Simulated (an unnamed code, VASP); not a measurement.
# ScHO2 in two plane-wave programs, part 2 of 2

One calculation is typed for both programs; each brings its own data sets. How far apart do they land? The cell is taken from a series of runs on this material, whose earlier steps may have relaxed, scaled, displaced or heated it; both programs get it as it stands.

VASP 6.6.1 and the unnamed code.

So far: The structure; VASP: dielectric response, PBEsol.

### 3. The unnamed code: dielectric response, PBEsol

Level of this step: the unnamed code beside VASP: Kohn-Sham DFT, plane waves, PBEsol (unnamed code).

The unnamed code runs on its default PAW (the set named soft_2) files.

The same cell, functional and mesh now go to the unnamed code, which takes its cutoff from its data sets.

Input file input.yaml:

```yaml
crystal:
  lattice:
    - [3.2335320624, 0.0, 0.0]
    - [-1.6167660312, 2.80032091, 0.0]
    - [0.0, 0.0, 9.062126]
  atoms:
    - { symbol: Sc, position: [0.0, 0.0, 0.5] }
    - { symbol: Sc, position: [0.0, 0.0, 0.0] }
    - { symbol: H, position: [0.6666666667, 0.3333333333, 0.75] }
    - { symbol: H, position: [0.3333333333, 0.6666666667, 0.25] }
    - { symbol: O, position: [0.6666666667, 0.3333333333, 0.615588] }
    - { symbol: O, position: [0.6666666667, 0.3333333333, 0.884412] }
    - { symbol: O, position: [0.3333333333, 0.6666666667, 0.115588] }
    - { symbol: O, position: [0.3333333333, 0.6666666667, 0.384412] }
kpoints:
  mp_grid: { grid: [6, 6, 4] }
hamiltonian:
  xc: pbesol
scf:
  occupations: { method: fixed }
dielectric: {}
```

Launch:

```sh
$ dft run input.yaml --threads 4 --pin off --max-ram 7372MiB --backend cpu --events-out ev --progress --plain --runs-dir out
```

Numbers of over 12 decimals in the logs are rounded to 6 here.

Log:

```text
Engine: dft, x86_64-unknown-linux-gnu
Pseudopotentials: kind: paw
Pseudopotential: Sc, paw, valence charge 11, recommended cutoff 420 eV (normal), Sc.paw
Pseudopotential: H, paw, valence charge 1, recommended cutoff 420 eV (normal), H.paw
Pseudopotential: O, paw, valence charge 6, recommended cutoff 420 eV (normal), O.paw
Functional definition: PBEsol
  exchange = pbesol_x
  correlation = pbesol_c
Crystal: 8 atoms, lattice volume = 82.057 Å³
Basis set: ecut = 420 eV, 1639 PW (Γ), exchange–correlation on 48×48×128 points (8 copies of the dense FFT grid, shifted against one another)
Bands: 32, of which v1, the nominal top of the filled ones, is band 24 counted from 1 (23 counted from 0)
Symmetry: 24 space group operations
k-points: 47 of 144 (irreducible under 2 space group operations, time reversal used)
Non-local potential: Sc, projectors of the file, l = 0: 3, l = 1: 2, l = 2: 3, l = 3: 1
Non-local potential: H, projectors of the file, l = 0: 2, l = 1: 1
Non-local potential: O, projectors of the file, l = 0: 2, l = 1: 2, l = 2: 1
PAW form: soft (Blöchl's): semilocal exchange-correlation on the pseudo side does not see the compensation charge
PAW frozen core: Sc, regenerated for the run's functional, and the local potential with it (the file was generated under x = pbe(κ = 0.804, μ = 0.219515), c = pbe(β = 0.066725))
PAW frozen core: O, regenerated for the run's functional, and the local potential with it (the file was generated under x = pbe(κ = 0.804, μ = 0.219515), c = pbe(β = 0.066725))
PAW one-centre angular grid: Sc, 590 points (default); XC on 64 Gauss nodes
PAW one-centre angular grid: H, 110 points (default); XC on 64 Gauss nodes
PAW one-centre angular grid: O, 110 points (default); XC on 64 Gauss nodes
Initial density: superposition of atomic densities (neutral atoms: chi_scale 0, normalization atom), corrected by the library's trained network
Initial wavefunctions: pseudopotential atomic-orbital guess
Functional: x = pbesol(κ = 0.804, μ = 0.123457), c = pbesol(β = 0.046)
SCF iter   1: F=—  HF=-6508.342992 eV  |F-HF|=—  |Δ(HF+E_count)|=         —  Δρ=1.49e-2  dr2=1.63e-1  ethr=1.77e-3  ⟨swp⟩=3.7  Hψ=5380  notcnv=0  defer=219
preconditioner: auto → Resta (q_TF=auto, 2.495 Å⁻¹)  ε∞=3.6  [insulator: Δε(μ)=3.455 eV  Ē_g=16.775 eV  n_scr=24 (ndim 8)  ℏωp=27.2 eV  f_vac=0.101  ε∞_Penn≈3.6]
SCF iter   2: F=—  HF=-6508.307041 eV  |F-HF|=—  |Δ(HF+E_count)|=   3.60e-2  Δρ=5.02e-3  dr2=1.36e-2  ethr=3.40e-4  ⟨swp⟩=2.0  Hψ=2529  notcnv=0  defer=275
SCF iter   3: F=—  HF=-6508.304409 eV  |F-HF|=—  |Δ(HF+E_count)|=   2.63e-3  Δρ=1.73e-3  dr2=2.03e-3  ethr=2.84e-5  ⟨swp⟩=2.0  Hψ=2076  notcnv=0  defer=278
SCF iter   4: F=—  HF=-6508.304575 eV  |F-HF|=—  |Δ(HF+E_count)|=   1.66e-4  Δρ=3.47e-4  dr2=1.15e-4  ethr=4.23e-6  ⟨swp⟩=2.0  Hψ=2610  notcnv=0  defer=278
SCF iter   5: F=—  HF=-6508.304664 eV  |F-HF|=—  |Δ(HF+E_count)|=   8.89e-5  Δρ=8.94e-5  dr2=8.34e-6  ethr=2.40e-7  ⟨swp⟩=2.1  Hψ=2078  notcnv=0  defer=154
SCF iter   6: F=—  HF=-6508.304667 eV  |F-HF|=—  |Δ(HF+E_count)|=   2.94e-6  Δρ=3.66e-5  dr2=7.73e-7  ethr=1.74e-8  ⟨swp⟩=2.0  Hψ=2542  notcnv=0  defer=96
SCF iter   7: F=—  HF=-6508.304667 eV  |F-HF|=—  |Δ(HF+E_count)|=   9.75e-8  Δρ=6.94e-6  dr2=3.57e-8  ethr=1.61e-9  ⟨swp⟩=2.0  Hψ=2396  notcnv=0  defer=92
SCF iter   8: F=—  HF=-6508.304667 eV  |F-HF|=—  |Δ(HF+E_count)|=   5.74e-8  Δρ=1.38e-6  dr2=1.28e-9  ethr=7.43e-11  ⟨swp⟩=2.5  Hψ=2725  notcnv=0  defer=92
SCF iter   9: F=-6508.304667 eV  HF=-6508.304667 eV  |F-HF|=1.64e-11  |Δ(HF+E_count)|=   1.28e-9  Δρ=1.56e-7  dr2=1.95e-11  ethr=1.00e-12  ⟨swp⟩=9.3  Hψ=5705  notcnv=0
SCF 1 converged in 9 iterations: F = -6508.304667 eV  dr2 = 1.95e-11
  greatest PAW one-centre occupation: 0.998 electrons in one spin orbital (limit 2), on the Sc atom at site 1 (counted from 0), in its partial waves of l = 0
DFPT response loops at Γ: preconditioner auto → Resta (q_TF=auto, 2.495 Å⁻¹)  ε∞=4.0 (no band partly filled); β = 1.00, the filter's whole step (`scf.mixing.beta` (0.50) is not read by the response loops at its default; to damp them type it under 1.00, their step now; it binds the ground state too); Broyden in place of MSR1
── the response to a field inside a basis, on 6×6×4 k-points: an SCF that follows is theirs, and a resumed run solves both again ──
Bands: 25, of which v1, the nominal top of the filled ones, is band 24 counted from 1 (23 counted from 0)
k-points: 24 of 144 (irreducible under 8 space group operations)
Initial density: handed on by an earlier stage of this run
Initial wavefunctions: pseudopotential atomic-orbital guess (no wavefunctions were taken with the density)
Eigensolver: Dense (24 Hₖ)
SCF iter   1: F=—  HF=-6508.283171 eV  |F-HF|=—  |Δ(HF+E_count)|=         —  Δρ=4.52e-4  dr2=3.50e-5  ethr=1.00e-1
preconditioner: auto → Resta (q_TF=auto, 2.495 Å⁻¹)  ε∞=4.0  [insulator: Δε(μ)=3.803 eV  Ē_g=15.583 eV  n_scr=24 (ndim 8)  ℏωp=27.2 eV  f_vac=0.094  ε∞_Penn≈4.0]
SCF iter   2: F=—  HF=-6508.283169 eV  |F-HF|=—  |Δ(HF+E_count)|=   1.67e-6  Δρ=2.03e-4  dr2=1.25e-5  ethr=7.30e-8
SCF iter   3: F=—  HF=-6508.283170 eV  |F-HF|=—  |Δ(HF+E_count)|=   1.81e-7  Δρ=9.41e-5  dr2=1.63e-6  ethr=2.61e-8
SCF iter   4: F=-6508.283170 eV  HF=-6508.283170 eV  |F-HF|=1.38e-8  |Δ(HF+E_count)|=   1.39e-7  Δρ=5.48e-6  dr2=2.67e-8  ethr=3.40e-9
SCF 1 converged in 4 iterations: F = -6508.283170 eV  dr2 = 2.67e-8
DFPT response loops at Γ: mixed as the last ones told, above
SCF converged after 9 iterations
Free energy (F): -6508.304667 eV
Harris-Foulkes:  -6508.304667 eV  (|F-HF|=1.64e-11)
Internal energy: -6508.304667 eV  (E = F + TS)
E sigma→0 (E₀):  -6508.304667 eV
Fermi energy:    5.787138 eV
--- Per-component energies (eV) ---
  E_band       = -406.771301
  E_kinetic    = 1250.936999
  E_local      = -3393.007337  (includes V_loc(G=0)·N_el)
  E_nonlocal   = 354.003625
  E_hartree    = 1205.468980
  E_xc         = -519.271416
  E_vxc        = -658.746823  (∫ρ·V_xc dr)
  E_paw        = -2471.391535  (= ΣΔE_a)
  E_vpaw       = -370.904077  (= ΣTr[D̂ρ^β])
  E_aug_tail   = 0.008225  (compensation charges beyond the density's cutoff)
  E_ewald      = -2935.451409
  E_core_change = 0.399202  (= ΣΔE_core)
  E_smearing   = -0.000000  (= −TS)
  E_closure    = -0.000000  (closes the sum)
  Σ components = -6508.304667   (vs F -6508.304667, Δ=0.00e0)
--- Band table (eV; the first three rows and the last of 47) ---
  k-point 0: bands = [... 20 lower, 5.2268, 5.6517, 5.6779, 5.6779, 10.3351, 10.5316, 10.5316, 10.6123, ... 4 higher]
  k-point 1: bands = [... 20 lower, 5.2996, 5.3378, 5.6171, 5.6171, 10.4497, 10.5436, 10.5436, 10.6006, ... 4 higher]
  k-point 2: bands = [... 20 lower, 5.4638, 5.4638, 5.4638, 5.4638, 10.5723, 10.5723, 10.5723, 10.5723, ... 4 higher]
  k-point 46: bands = [... 20 lower, 4.4630, 4.6530, 4.7360, 5.2539, 10.0371, 10.5681, 10.9811, 11.2129, ... 4 higher]
--- Dielectric response (ions clamped): 3 representative field directions + reference, inside a basis on a mesh of 144 k-points (Σ response iterations 18) ---
  ε∞ (high-frequency dielectric tensor):
        4.072291     0.000000     0.000000
        0.000000     4.072291     0.000000
        0.000000     0.000000     4.005576
  Born effective charges Z* (e; rows j = field, columns β = displacement):
    site 0:
         4.20254    0.00000    0.00000
         0.00000    4.20254   -0.00000
         0.00000   -0.00000    2.58840
    site 1:
         4.20254    0.00000   -0.00000
         0.00000    4.20254    0.00000
        -0.00000    0.00000    2.58840
    site 2:
         0.20583    0.00000   -0.00000
         0.00000    0.20583    0.00000
        -0.00000   -0.00000    3.28841
    site 3:
         0.20583    0.00000   -0.00000
         0.00000    0.20583    0.00000
        -0.00000   -0.00000    3.28841
    site 4:
        -2.20418    0.00000   -0.00000
        -0.00000   -2.20418    0.00000
        -0.00000    0.00000   -2.93840
    site 5:
        -2.20418   -0.00000    0.00000
         0.00000   -2.20418   -0.00000
         0.00000   -0.00000   -2.93840
    site 6:
        -2.20418    0.00000    0.00000
         0.00000   -2.20418   -0.00000
         0.00000   -0.00000   -2.93840
    site 7:
        -2.20418   -0.00000   -0.00000
        -0.00000   -2.20418    0.00000
         0.00000    0.00000   -2.93840
  Z* charge neutrality: 7.418e-3 e pre-enforcement
  solved inside a basis spanned on kpoints, on 6×6×4 k-points, its susceptibility summed on 10×10×4: ε∞ is read to err by 1.1e-2, Z* by 2.0e-2 e (field_mesh: kpoints solves on kpoints); Z* is corrected for what the basis lacks
```

Wall time 23 s (4 threads of Intel Xeon 6975P-C (Granite Rapids), shared host); peak memory 0.88 GiB.

### 4. Comparison

Known differences besides the potentials themselves: fixed occupations in the unnamed code, narrow Gaussian smearing in VASP; VASP's response is taken on the typed mesh, the unnamed code refines its own for the field response alone; the cutoff is 420 eV in the unnamed code and 520 eV in VASP; the unnamed code makes its cores anew for this functional, VASP keeps those of its PBE data sets. Total energies have different zeros and are not compared.

The two programs side by side:

```csv
quantity,unnamed code,VASP,difference
ε∞ xx,4.07,4.10,-0.69 %
ε∞ yy,4.07,4.10,-0.69 %
ε∞ zz,4.01,4.01,-0.01 %
```

### 5. Results

| Quantity | Value |
| --- | --- |
| difference in ε∞ xx (dielectric response, PBEsol) | -0.69 % |

**Reading.** The difference in ε∞ xx is -0.69 % (dielectric response, PBEsol), within the 5 % picked in this series as the mark of a large difference. How closely two codes agree says nothing of how well the functional describes the real material.

[Lines on the potential files, build, host, timing and source positions are cut from VASP's logs without a mark.]

[Logs are printed without paths, hosts, clocks, repeated set-up lines and the standing remarks that a program may print on its own settings, such as how far it seeks lower states.]

[Hosts, paths, dates, database ids (printed as entryN), source tags and the programs' standing remarks are cut or masked in the printed files.]

[VASP runs that did not converge can be left out without a line of their own.]
